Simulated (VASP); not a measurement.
# Al9C in VASP: single point with PBE

Aim: the single point of Al9C with PBE.

Program: VASP 6.6.1. These are calculated values, not measurements. Logs are shortened: lines on timing, memory, paths and dates and some standing lists are left out, and cuts for length are marked.

## Step 1: The cell of the first run

The cell holds a slab with vacuum, 10 atoms: a = 2.854 Å, b = 2.854 Å, c = 35.761 Å, α = 90.00°, β = 90.00°, γ = 120.00°.

## Step 2: Single point, PBE, collinear spin

INCAR reads:

```
ALGO = Normal
DIPOL = 0.5 0.5 0.404
EDIFF = 1E-6
ENCUT = 520
GGA = PE
GGA_COMPAT = False
IDIPOL = 3
ISIF = 2
ISMEAR = 0
ISPIN = 2
LASPH = True
LCHARG = True
LDIPOL = True
LELF = True
LORBIT = 11
LREAL = False
LVACPOTAV = True
LVHAR = True
LWAVE = False
MAGMOM = 0 0 0 0 0 0 0 0 0 2
NBANDS = 30
NELM = 200
NELMDL = -8
PREC = Accurate
SIGMA = 0.1
```

KPOINTS reads:

```
k-points
0
Gamma
  9 9 1
```

POSCAR reads:

```
Al9C
1.0
    2.8535431553      0.0000000000      0.0000000000
   -1.4267715776      2.4712408633      0.0000000000
    0.0000000000      0.0000000000     35.7605581613
Al C
9 1
Direct
    0.3333333333      0.6666666667      0.1118550774
    0.0000000000      0.0000000000      0.1774403133
    0.6666666667      0.3333333333      0.2430255492
    0.0000000000      0.0000000000      0.3086107852
    0.3333333333      0.6666666667      0.3736276285
    0.0000000000      0.0000000000      0.4386134276
    0.6666666667      0.3333333333      0.5047341701
    0.0000000000      0.0000000000      0.5701287275
    0.3333333333      0.6666666667      0.6364709985
    0.5555555556      0.4444444444      0.6753406379
```

Potentials or basis: VASP PAW PBE potentials, release 64 (Al, C).

On the command line:

```sh
$ cat potpaw_PBE.64/Al/POTCAR potpaw_PBE.64/C/POTCAR > POTCAR
$ mpirun -np 1 vasp_std > vasp.out
```

OUTCAR:

```text
EDIFF = 1E-6
   ENCUT = 520
   GGA = PE
   ISIF = 2
   ISMEAR = 0
   ISPIN = 2
   LASPH = True
   LORBIT = 11
   LREAL = False
   NELM = 200
   NELMDL = -8
   PREC = Accurate

 ion  position               nearest neighbor table
   1  0.333  0.667  0.112-   2 2.87   2 2.87   2 2.87
   2  0.000  0.000  0.177-   3 2.87   1 2.87   3 2.87   1 2.87   3 2.87   1 2.87
   3  0.667  0.333  0.243-   2 2.87   2 2.87   2 2.87   4 2.87   4 2.87   4 2.87
   4  0.000  0.000  0.309-   5 2.85   5 2.85   5 2.85   3 2.87   3 2.87   3 2.87
   5  0.333  0.667  0.374-   6 2.85   6 2.85   6 2.85   4 2.85   4 2.85   4 2.85
   6  0.000  0.000  0.439-   5 2.85   5 2.85   5 2.85   7 2.88   7 2.88   7 2.88
   7  0.667  0.333  0.505-   8 2.86   8 2.86   8 2.86   6 2.88   6 2.88   6 2.88
   8  0.000  0.000  0.570-   7 2.86   7 2.86   7 2.86   9 2.89   9 2.89   9 2.89
   9  0.333  0.667  0.636-  10 1.77  10 2.42  10 2.42   8 2.89   8 2.89   8 2.89
  10  0.556  0.444  0.675-   9 1.77   9 2.42   9 2.42

  LATTYP: Found a hexagonal cell.
 ALAT       =     2.8535431553
 C/A-ratio  =    12.5319843490

  Lattice vectors:

 A1 = (   2.8535431553,   0.0000000000,   0.0000000000)
 A2 = (  -1.4267715776,   2.4712408633,   0.0000000000)
 A3 = (   0.0000000000,   0.0000000000,  35.7605581613)

Analysis of symmetry for initial positions (statically):
=====================================================================
 Subroutine PRICEL returns:
 Original cell was already a primitive cell.

 Routine SETGRP: Setting up the symmetry group for a
 hexagonal supercell.

 Subroutine GETGRP returns: Found  2 space group operations
 (whereof  2 operations were pure point group operations)
 out of a pool of 24 trial point group operations.

The static configuration has the point symmetry C_1h.

Analysis of symmetry for dynamics (positions and initial velocities):
=====================================================================
 Subroutine PRICEL returns:
 Original cell was already a primitive cell.

 Routine SETGRP: Setting up the symmetry group for a
 hexagonal supercell.

 Subroutine GETGRP returns: Found  2 space group operations
 (whereof  2 operations were pure point group operations)
 out of a pool of 24 trial point group operations.

The dynamic configuration has the point symmetry C_1h.

Analysis of structural, dynamic, and magnetic symmetry:
=====================================================================
 Subroutine PRICEL returns:
 Original cell was already a primitive cell.

 Routine SETGRP: Setting up the symmetry group for a
 hexagonal supercell.

 Subroutine GETGRP returns: Found  2 space group operations
 (whereof  2 operations were pure point group operations)
 out of a pool of 24 trial point group operations.

The overall configuration has the point symmetry C_1h.

 Subroutine INISYM returns: Found  2 space group operations
 (whereof  2 operations are pure point group operations),
 and found     1 'primitive' translations

----------------------------------------------------------------------------------------

                                     Primitive cell

  volume of cell :     252.1760

  direct lattice vectors                    reciprocal lattice vectors
     2.853543155  0.000000000  0.000000000     0.350441520  0.202327506  0.000000000
    -1.426771578  2.471240863  0.000000000     0.000000000  0.404655012  0.000000000
     0.000000000  0.000000000 35.760558161     0.000000000  0.000000000  0.027963769

  length of vectors
     2.853543155  2.853543155 35.760558161     0.404655012  0.404655012  0.027963769

  position of ions in fractional coordinates (direct lattice)
     0.333333333  0.666666667  0.111855077
     0.000000000  0.000000000  0.177440313
     0.666666667  0.333333333  0.243025549
     0.000000000  0.000000000  0.308610785
     0.333333333  0.666666667  0.373627629
     0.000000000  0.000000000  0.438613428
     0.666666667  0.333333333  0.504734170
     0.000000000  0.000000000  0.570128727
     0.333333333  0.666666667  0.636470999
     0.555555556  0.444444444  0.675340638

  ion indices of the primitive-cell ions
   primitive index   ion index
                 1           1
                 2           2
                 3           3
[... 74 lines left out ...]
   LSORBIT =      F    spin-orbit coupling
   LASPH  =      T    aspherical Exc in radial PAW
   ENCUT  =  520.0 eV  38.22 Ry    6.18 a.u.   5.31  5.31 66.49*2*pi/ulx,y,z
   NELM   =    200;   NELMIN=  2; NELMDL= -8     # of ELM steps
   EDIFF  = 0.1E-05   stopping-criterion for ELM
   LREAL  =      F    real-space projection
   EDIFFG = 0.1E-04   stopping-criterion for IOM
   NSW    =      0    number of steps for IOM
   IBRION =     -1    ionic relax: 0-MD 1-quasi-New 2-CG
   NFREE  =      0    steps in history (QN), initial steepest desc. (CG)
   ISIF   =      2    stress and relaxation
   ISYM   =      2    0-nonsym 1-usesym 2-fastsym
   POTIM  = 0.5000    time-step for ionic-motion
   TEBEG  =    0.0;   TEEND  =   0.0 temperature during run
   PSTRESS=    0.0 pullay stress
   NELECT =      31.0000    total number of electrons
   NUPDOWN=      -1.0000    fix difference up-down
   EMIN   =  10.00;   EMAX   =-10.00  energy-range for DOS
   EFERMI =   0.00;   METHOD = LEGACY
   ISMEAR =     0;   SIGMA  =   0.10  broadening in eV -4-tet -1-fermi 0-gaus
   EFERMI_NEDOS =   21; number of points for ismear=-14 and -15
   IALGO  =     38    algorithm
   IMIX   =      4    mixing-type and parameters
     AMIX     =   0.40;   BMIX     =  1.00
     AMIX_MAG =   1.60;   BMIX_MAG =  1.00
  volume/ion in A,a.u.               =      25.22       170.18
  Fermi-wavevector in a.u.,A,eV,Ry     =   0.814006  1.538248  9.015293  0.662605
  Thomas-Fermi vector in A             =   1.923834
   LORBIT       =     11    0 simple, 1 ext, 2 COOP (PROOUT), +10 PAW based schemes
   GGA     = PE    functional components
   LHFCALC =     F    Hartree Fock is set to
   AEXX    =    0.0000 exact exchange contribution
   IVDW    =     0    specifies the selected vdW correction
   LEPSILON=     F    determine dielectric tensor
   LRPA    =     F    only Hartree local field effects (RPA)
 spin polarized calculation
 Gauss-broadening in eV      SIGMA  =   0.10
  energy-cutoff  :      520.00
  volume of cell :      252.18
 maximum number of plane-waves:      6837
 NGX is ok and might be reduce to    24
   NGX = 11   NGY = 11   NGZ =133

 number of electron      31.0000000 magnetization       0.0005324

 dipolmoment           0.000000      0.000000      0.124275 electrons x Angstroem

 Free energy of the ion-electron system (eV)
  ---------------------------------------------------
  ext. energy  EPLUGINS =         0.00000000
  ---------------------------------------------------
  free energy    TOTEN  =       -37.66903356 eV

  energy without entropy =      -37.63908261  energy(sigma->0) =      -37.65405808

 E-fermi :   2.6800     XC(G=0):  -6.8562

 val. band max:        2.6670386069   @ k =   0.2222   0.2222   0.0000
 cond. band min:       2.6922966476   @ k =  -0.4444   0.4444   0.0000
 fundamental gap:      0.0252580407
 Fermi energy:         2.6799972580

 spin component 1

 k-point     1 :       0.0000    0.0000    0.0000
  band No.  band energies     occupation
      1      -9.9625      1.00000
      2      -8.4001      1.00000
      3      -8.1084      1.00000
      4      -7.7050      1.00000
      5      -7.0946      1.00000
      6      -6.3320      1.00000
[... 709 lines left out ...]
     26       4.7996      0.00000
     27       5.2415      0.00000

 [... further k-points ...]

 spin component 2

 k-point     1 :       0.0000    0.0000    0.0000
  band No.  band energies     occupation
      1      -9.9620      1.00000
      2      -8.4002      1.00000
      3      -8.1085      1.00000
      4      -7.7051      1.00000
      5      -7.0947      1.00000
      6      -6.3321      1.00000
[... 709 lines left out ...]
     26       4.7995      0.00000
     27       5.2415      0.00000

 [... further k-points ...]

 [bands above 27 left out]

------------------------ aborting loop because EDIFF is reached ----------------------------------------

  FORCE on cell =-STRESS in cart. coord.  units (eV):
  Direction    XX          YY          ZZ          XY          YZ          ZX
  --------------------------------------------------------------------------------------
  -------------------------------------------------------------------------------------
  Total        0.4242230     -1.0206231      3.1506774     -1.2512734     -2.4566419      4.2550275
  in kB        2.6952619     -6.4844355     20.0175401     -7.9498512    -15.6080493     27.0339272
  external PRESSURE =       5.4094555 kB  Pullay stress =       0.0000000 kB

 VOLUME and BASIS-vectors are now :
 -----------------------------------------------------------------------------
  energy-cutoff  :      520.00
  volume of cell :      252.18
      direct lattice vectors                 reciprocal lattice vectors
     2.853543155  0.000000000  0.000000000     0.350441520  0.202327506  0.000000000
    -1.426771578  2.471240863  0.000000000     0.000000000  0.404655012  0.000000000
     0.000000000  0.000000000 35.760558161     0.000000000  0.000000000  0.027963769

 POSITION                                       TOTAL-FORCE (eV/Angst)
 -----------------------------------------------------------------------------------
     -0.00000      1.64749      4.00000         0.001242     -0.000717     -0.039707
      0.00000      0.00000      6.34536        -0.001219      0.000704      0.054135
      1.42677      0.82375      8.69073         0.000134     -0.000078     -0.033603
      0.00000      0.00000     11.03609        -0.001344      0.000776     -0.037627
     -0.00000      1.64749     13.36113         0.006436     -0.003716      0.047150
      0.00000      0.00000     15.68506         0.007638     -0.004410      0.093991
      1.42677      0.82375     18.04958        -0.028939      0.016708     -0.142325
      0.00000      0.00000     20.38812        -0.010856      0.006268      0.052138
     -0.00000      1.64749     22.76056        -2.995657      1.729543     -2.097443
      0.95118      1.09833     24.15056         3.022565     -1.745079      2.103290
 -----------------------------------------------------------------------------------
    total drift:                                0.000395     -0.000228      0.001158

  FREE ENERGIE OF THE ION-ELECTRON SYSTEM (eV)
  ---------------------------------------------------
  free  energy   TOTEN  =       -37.6690335561 eV

  energy  without entropy=      -37.6390826084  energy(sigma->0) =      -37.65405808

 vacuum level on the upper side and lower side of the slab         9.878         6.700

 total charge

# of ion       s       p       d       tot
------------------------------------------
    1        0.452   0.308   0.000   0.759
    2        0.430   0.336   0.000   0.766
    3        0.431   0.338   0.000   0.769
    4        0.432   0.332   0.000   0.765
    5        0.426   0.343   0.000   0.769
    6        0.434   0.331   0.000   0.764
    7        0.428   0.340   0.000   0.768
    8        0.435   0.335   0.000   0.770
    9        0.432   0.411   0.000   0.843
   10        1.018   1.157   0.000   2.175
--------------------------------------------------
tot          4.916   4.232   0.000   9.149

 magnetization (x)

# of ion       s       p       d       tot
------------------------------------------
    1        0.000   0.000   0.000   0.000
    2        0.000   0.000   0.000   0.000
    3        0.000   0.000   0.000   0.000
    4       -0.000  -0.000   0.000  -0.000
    5       -0.000  -0.000   0.000  -0.000
    6       -0.000  -0.000   0.000  -0.000
    7       -0.000  -0.000   0.000  -0.000
    8       -0.000  -0.000   0.000  -0.000
    9        0.000   0.000   0.000   0.000
   10        0.000   0.000   0.000   0.000
--------------------------------------------------
tot          0.000   0.000   0.000   0.000
```

It took 43 min on 1 thread of Intel Xeon 8259CL, shared host; peak memory 0.67 GiB.

What came out:

```
Free energy                                           : -37.6690 eV
Largest force                                         : 4.075 eV/Å
Net moment                                            : 0.00 μB per cell
Valence electrons inside the program's atomic spheres : Al 0.76, 0.77, 0.84 (each value once); C 2.17
```

Forces on the atoms (eV/Å):
```
Al   0.001 -0.001 -0.040
Al  -0.001  0.001  0.054
Al   0.000  0.000 -0.034
Al  -0.001  0.001 -0.038
Al   0.006 -0.004  0.047
Al   0.008 -0.004  0.094
Al  -0.029  0.017 -0.142
Al  -0.011  0.006  0.052
Al  -2.996  1.730 -2.097
C    3.023 -1.745  2.103
```
